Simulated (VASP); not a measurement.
Wanted: the native input for a VASP 6.6.1 run.

| Property | Result |
| --- | --- |
| Task | single point |
| Functional | LDA |
| Potentials or basis | VASP PAW LDA potentials, release 64 (Sr_sv, Tl_d) |
| Cutoff | 520 eV |
| k mesh | 5 × 5 × 5 |
| Occupations | fermi-dirac, width 0.1 eV |
| Spin | no spin polarisation |
| Dipole correction | no |
| Further INCAR settings | ALGO = Normal; EDIFF = 1e-06; NBANDS = 18 |

The structure of SrTl lies in POSCAR:

```
SrTl
1.0
    4.0320000000      0.0000000000      0.0000000000
    0.0000000000      4.0320000000      0.0000000000
    0.0000000000      0.0000000000      4.0320000000
Sr Tl
1 1
Direct
    0.0000000000      0.0000000000      0.0000000000
    0.5000000000      0.5000000000      0.5000000000
```

The input as run:

INCAR

```
SYSTEM = SrTl
PREC     = Accurate       ! precision mode
ENCUT    = 520            ! plane-wave cutoff, eV
EDIFF    = 1E-6           ! SCF threshold, eV
ISMEAR   = -1             ! smearing method
SIGMA    = 0.1            ! smearing width, eV
LREAL    = .False.        ! projectors in reciprocal space
LASPH    = .True.         ! aspherical terms in the spheres
NELM     = 60             ! most SCF steps
ALGO     = Normal         ! electronic algorithm
ISIF     = 2              ! what is computed and relaxed
LWAVE    = .False.        ! write WAVECAR
LCHARG   = .False.        ! write CHGCAR
NBANDS   = 18             ! bands
```

KPOINTS

```
regular mesh
0
Gamma
  5 5 5
  0 0 0
```

Potentials or basis: VASP PAW LDA potentials, release 64 (Sr_sv, Tl_d).

The run is started by

```bash
$ cat potpaw_LDA.64/Sr_sv/POTCAR potpaw_LDA.64/Tl_d/POTCAR > POTCAR
$ mpirun -np 1 vasp_std > vasp.out
```

It gave:

```yaml
Pressure: -1.3 GPa
```

Wall time 5.8 s on 1 thread of Intel(R) Xeon(R) Platinum 8488C (Sapphire Rapids), on a shared host, peak memory 0.15 GiB.
